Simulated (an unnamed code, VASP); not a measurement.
# MoSe2 in two plane-wave programs, part 2 of 2

Wanted: the spread between two codes on one cell, functional and k mesh. The two relaxations start from unlike cells of this crystal (the structure described is the unnamed code's start), so only their ends are compared.

VASP 6.6.1 and the unnamed code.

So far: The structure; VASP: relaxation of cell and atoms, RPBE.

**3. The unnamed code: relaxation of cell and atoms, RPBE**

Level of this step: the unnamed code beside VASP: Kohn-Sham DFT, plane waves, RPBE (unnamed code).

The unnamed code runs on its default PAW (the set named soft_2) files.

Its own start cell and the same functional, mesh and smearing now go to the unnamed code, which takes its cutoff from its data sets.

Input file input.yaml:

```yaml
crystal:
  lattice:
    - [3.288, 0.0, 0.0]
    - [-1.644, 2.8474915276, 0.0]
    - [0.0, 0.0, 12.9]
  atoms:
    - { symbol: Mo, position: [0.3333333333, 0.6666666667, 0.25] }
    - { symbol: Mo, position: [0.6666666667, 0.3333333333, 0.75] }
    - { symbol: Se, position: [0.3333333333, 0.6666666667, 0.625] }
    - { symbol: Se, position: [0.6666666667, 0.3333333333, 0.125] }
    - { symbol: Se, position: [0.3333333333, 0.6666666667, 0.875] }
    - { symbol: Se, position: [0.6666666667, 0.3333333333, 0.375] }
kpoints:
  mp_grid: { grid: [9, 9, 2] }
hamiltonian:
  xc: rpbe
scf:
  occupations: { method: gaussian, width: 0.02 }
output:
  forces: true
  stress: true
  eigenvalues: true
relax:
  adjacent_minimum: "off"
  f_tol: 0.005
  max_steps: 60
  cell: { stress_tol: 0.03 }
```

Run with:

```
$ dft run input.yaml --threads 8 --pin off --max-ram 16384MiB --backend cpu --events-out ev --progress --plain --runs-dir out
```

Numbers of over 12 decimals in the logs are rounded to 6 here.

What it wrote:

```text
Engine: dft, aarch64-unknown-linux-gnu
Pseudopotentials: kind: paw
Pseudopotential: Mo, paw, valence charge 14, recommended cutoff 420 eV (normal), Mo.paw
Pseudopotential: Se, paw, valence charge 16, recommended cutoff 420 eV (normal), Se.paw
Functional definition: RPBE
  parameter kappa = 0.804
  parameter beta = 0.066725
  exchange = rpbe_x(kappa = kappa, mu = beta*pi^2/3)
  correlation = pbe_c(beta = beta)
Crystal: 6 atoms, lattice volume = 120.777 Å³
Basis set: ecut = 420 eV, 2395 PW (Γ), exchange–correlation on 48×48×180 points (8 copies of the dense FFT grid, shifted against one another)
Bands: 56, of which v1, the nominal top of the filled ones, is band 46 counted from 1 (45 counted from 0)
Symmetry: 24 space group operations
Space group: P63/mmc (ITA 194), of the structure as read, at distance tolerance 4.9e-5 Å
k-points: 24 of 162
Non-local potential: Mo, projectors of the file, l = 0: 3, l = 1: 2, l = 2: 2, l = 3: 1
Non-local potential: Se, projectors of the file, l = 0: 2, l = 1: 2, l = 2: 3, l = 3: 1
PAW form: soft (Blöchl's): semilocal exchange-correlation on the pseudo side does not see the compensation charge
PAW frozen core: Mo, regenerated for the run's functional, and the local potential with it (the file was generated under x = pbe(κ = 0.804, μ = 0.219515), c = pbe(β = 0.066725))
PAW frozen core: Se, regenerated for the run's functional, and the local potential with it (the file was generated under x = pbe(κ = 0.804, μ = 0.219515), c = pbe(β = 0.066725))
PAW one-centre angular grid: Mo, 590 points (default); XC on 64 Gauss nodes
PAW one-centre angular grid: Se, 590 points (default); XC on 64 Gauss nodes
Initial density: superposition of atomic densities (neutral atoms: chi_scale 0, normalization atom), corrected by the library's trained network
Initial wavefunctions: pseudopotential atomic-orbital guess
Functional: x = rpbe, c = pbe(β = 0.066725)
SCF iter   1: F=—  HF=-31830.080897 eV  |F-HF|=—  |Δ(HF+E_count)|=         —  Δρ=5.26e-3  dr2=1.05e-2  ethr=1.77e-3  ⟨swp⟩=6.5  Hψ=4813  notcnv=0  defer=1
preconditioner: auto → Resta (q_TF=auto, 2.607 Å⁻¹)  ε∞=6.3  [insulator: Δε(μ)=0.899 eV  Ē_g=8.809 eV  σ=0.020 eV  W_gap=1.00  n_scr=40 (ndim 8)  ℏωp=20.3 eV  f_vac=0.059  D(μ)=0.00/eV (n_scr^D=0)  ε∞_Penn≈6.3]
SCF iter   2: F=—  HF=-31830.091647 eV  |F-HF|=—  |Δ(HF+E_count)|=   1.07e-2  Δρ=3.04e-3  dr2=3.37e-3  ethr=1.14e-5  ⟨swp⟩=2.0  Hψ=2220  notcnv=0  defer=48
SCF iter   3: F=—  HF=-31830.097420 eV  |F-HF|=—  |Δ(HF+E_count)|=   5.77e-3  Δρ=8.79e-4  dr2=1.61e-3  ethr=3.66e-6  ⟨swp⟩=2.0  Hψ=2062  notcnv=0  defer=48
SCF iter   4: F=—  HF=-31830.097632 eV  |F-HF|=—  |Δ(HF+E_count)|=   2.12e-4  Δρ=2.36e-4  dr2=1.02e-4  ethr=1.75e-6  ⟨swp⟩=2.0  Hψ=1639  notcnv=0  defer=48
SCF iter   5: F=—  HF=-31830.097708 eV  |F-HF|=—  |Δ(HF+E_count)|=   7.59e-5  Δρ=1.19e-4  dr2=4.21e-5  ethr=1.11e-7  ⟨swp⟩=2.1  Hψ=2190  notcnv=0  defer=48
SCF iter   6: F=—  HF=-31830.097721 eV  |F-HF|=—  |Δ(HF+E_count)|=   1.36e-5  Δρ=4.07e-5  dr2=5.58e-6  ethr=4.57e-8  ⟨swp⟩=2.2  Hψ=1877  notcnv=0  defer=48
SCF iter   7: F=—  HF=-31830.097728 eV  |F-HF|=—  |Δ(HF+E_count)|=   7.06e-6  Δρ=9.35e-6  dr2=1.97e-7  ethr=6.06e-9  ⟨swp⟩=2.1  Hψ=1732  notcnv=0  defer=48
SCF iter   8: F=-31830.097729 eV  HF=-31830.097729 eV  |F-HF|=5.39e-8  |Δ(HF+E_count)|=   6.07e-7  Δρ=2.57e-6  dr2=9.27e-9  ethr=1.09e-10  ⟨swp⟩=9.8  Hψ=5626  notcnv=0
SCF 1 converged in 8 iterations: F = -31830.097729 eV  dr2 = 9.27e-9
  greatest PAW one-centre occupation: 1.000 electrons in one spin orbital (limit 2), on the Se atom at site 5 (counted from 0), in its partial waves of l = 2
relax step   1: F+E_penalty+E_count = -31830.09772898 eV  Δ(F+E_penalty+E_count) = +0.000e0 eV  max|allowed force component| = 1.189e0 eV/Å  Δτ_max = 0.0000 Å  P = +10.501 GPa  Ω = 120.777 Å³  (8 SCF iters, dr2 threshold 1.00e-7 eV, accepted)
[...]
relax step  19: F+E_penalty+E_count = -31830.62145321 eV  Δ(F+E_penalty+E_count) = +2.822e-5 eV  max|allowed force component| = 2.473e-4 eV/Å  Δτ_max = 0.0017 Å  P = +0.001 GPa  Ω = 170.612 Å³  energy of the carried Pulay correction = -7.325e-4 eV  (9 SCF iters, accepted)
[...]
relax step  20: F+E_penalty+E_count = -31830.62211003 eV  Δ(F+E_penalty+E_count) = -6.568e-4 eV  max|allowed force component| = 1.930e-4 eV/Å  Δτ_max = 0.0000 Å  P = -0.003 GPa  Ω = 170.612 Å³  stress off target by 3.83e-3 GPa  SCF on the basis re-selected at this cell (its energy is not comparable with the rows above)  (11 SCF iters)
basis re-selected at this cell: Δ(F+E_penalty+E_count) = -6.568e-4 eV, ΔP = -0.004 GPa vs the last step (what re-selecting the basis moved, of the pressure what is left beyond the Pulay correction that the steps carried, after the strain that the cell walked since its last selection, with what the two solves' SCF thresholds leave and, on support functions, any second-order correction that the steps lacked; it is no m [...]
SCF converged after 11 iterations
Free energy (F): -31830.622110 eV
Harris-Foulkes:  -31830.622110 eV  (|F-HF|=1.82e-11)
Internal energy: -31830.622110 eV  (E = F + TS)
E sigma→0 (E₀):  -31830.622110 eV
Fermi energy:    7.793745 eV
--- Per-component energies (eV) ---
  E_band       = -2078.025131
  E_kinetic    = 1352.827646
  E_local      = -20507.528729  (includes V_loc(G=0)·N_el)
  E_nonlocal   = -2104.441700
  E_hartree    = 9717.143726
  E_xc         = -784.356410
  E_vxc        = -849.648366  (∫ρ·V_xc dr)
  E_paw        = -14083.653108  (= ΣΔE_a)
  E_vpaw       = 596.480949  (= ΣTr[D̂ρ^β])
  E_aug_tail   = -0.002220  (compensation charges beyond the density's cutoff)
  E_ewald      = -5419.330753
  E_core_change = -1.280561  (= ΣΔE_core)
  E_smearing   = -0.000000  (= −TS)
  E_closure    = -0.000000  (closes the sum)
  Σ components = -31830.622110   (vs F -31830.622110, Δ=0.00e0)
--- Forces (eV/Å), atoms counted from 1 ---
  atom   1  Mo    -0.00000000     0.00000000     0.00000000
  atom   2  Mo     0.00000000    -0.00000000    -0.00000000
  atom   3  Se    -0.00000000     0.00000000    -0.00019304
  atom   4  Se    -0.00000000    -0.00000000    -0.00019304
  atom   5  Se    -0.00000000     0.00000000     0.00019304
  atom   6  Se     0.00000000    -0.00000000     0.00019304
  max |Σ_I F_I| component: 1.62e-17 eV/Å
--- Stress (GPa, compression-positive) ---
       -0.003834       0.000000      -0.000000
        0.000000      -0.003834      -0.000000
       -0.000000      -0.000000      -0.002239
  P = ⅓ Tr σ = -0.0033 GPa (-0.033 kbar)
--- Band table (eV; the first three rows and the last of 24) ---
  k-point 0: bands = [... 42 lower, 5.9238, 5.9238, 6.8401, 6.9792, 9.8431, 9.8431, 9.8437, 9.8437, ... 6 higher]
  k-point 1: bands = [... 42 lower, 5.9237, 5.9237, 6.9150, 6.9150, 9.8434, 9.8434, 9.8434, 9.8434, ... 6 higher]
  k-point 2: bands = [... 42 lower, 6.0907, 6.1828, 6.7847, 6.8830, 9.4410, 9.4557, 9.4978, 9.5498, ... 6 higher]
  k-point 23: bands = [... 42 lower, 5.0300, 5.0300, 7.1047, 7.1047, 8.4807, 8.4807, 9.7098, 9.7098, ... 6 higher]
--- Relaxed structure (17 steps of the walk, 17 accepted, 3 SCFs on fresh bases) ---
  F+E_penalty+E_count = -31830.62211003 eV   max|allowed force component| = 1.930e-4 eV/Å   (the final SCF, on the basis selected at the relaxed cell)
  cell:  # Å, volume = 170.6123 Å³
    - [3.349289, 0, 0]
    - [-1.674644, 2.900569, 0]
    - [0, 0, 17.562017]
  atoms:
    - { symbol: Mo, position: [0.333333, 0.666667, 0.250000] }
    - { symbol: Mo, position: [0.666667, 0.333333, 0.75] }
    - { symbol: Se, position: [0.333333, 0.666667, 0.654900] }
    - { symbol: Se, position: [0.666667, 0.333333, 0.154900] }
    - { symbol: Se, position: [0.333333, 0.666667, 0.845100] }
    - { symbol: Se, position: [0.666667, 0.333333, 0.345100] }
```

It took 31 s on 8 threads of Arm Neoverse V2, shared host; peak memory 0.86 GiB.

**4. Side by side**

Known differences besides the potentials themselves: the data sets hold 92 valence electrons in the unnamed code (on its default PAW (the set named soft_2) files) and 52 in VASP; the cutoff is 420 eV in the unnamed code and 500 eV in VASP; the unnamed code makes its cores anew for this functional, VASP keeps those of its PBE data sets; the unnamed code adds a Pulay correction to the stress that steers its cell, VASP none. Total energies have different zeros and are not compared.

Both answers:

```
                                         quantity  unnamed   VASP  difference
                                      volume (Å³)  170.61  164.90     +3.47 %
edge a after relaxation, in the typed setting (Å)   3.349   3.351     -0.06 %
edge c after relaxation, in the typed setting (Å)  17.562  16.955     +3.58 %
```

**5. Results**

```yaml
difference_in_edge_c_after_relaxation_in_the_typed_setting_relaxation_of_cell_and_atoms_rpbe: 3.6 %
```

In words: The difference in edge c after relaxation, in the typed setting is 3.6 % (relaxation of cell and atoms, RPBE), beyond the 1.2 % picked in this series as the mark of a large difference, as far as the stopping tolerances let one tell. The data sets hold unlike numbers of valence electrons (92 in the unnamed code and 52 in VASP), so part of the differences may come from the potentials. What causes the difference of the relaxation of cell and atoms, RPBE pair stays open here. Such differences can come from data sets, numerical settings and the points named under the comparisons, not from the functional's error against experiment.

[Lines on the potential files, build, host, timing and source positions are cut from VASP's logs without a mark.]

[Logs are printed without paths, hosts, clocks, repeated set-up lines and the standing remarks that a program may print on its own settings, such as how far it seeks lower states.]

[Hosts, paths, dates, database ids (printed as entryN), source tags and the programs' standing remarks are cut or masked in the printed files.]

[VASP runs that did not converge can be left out without a line of their own.]
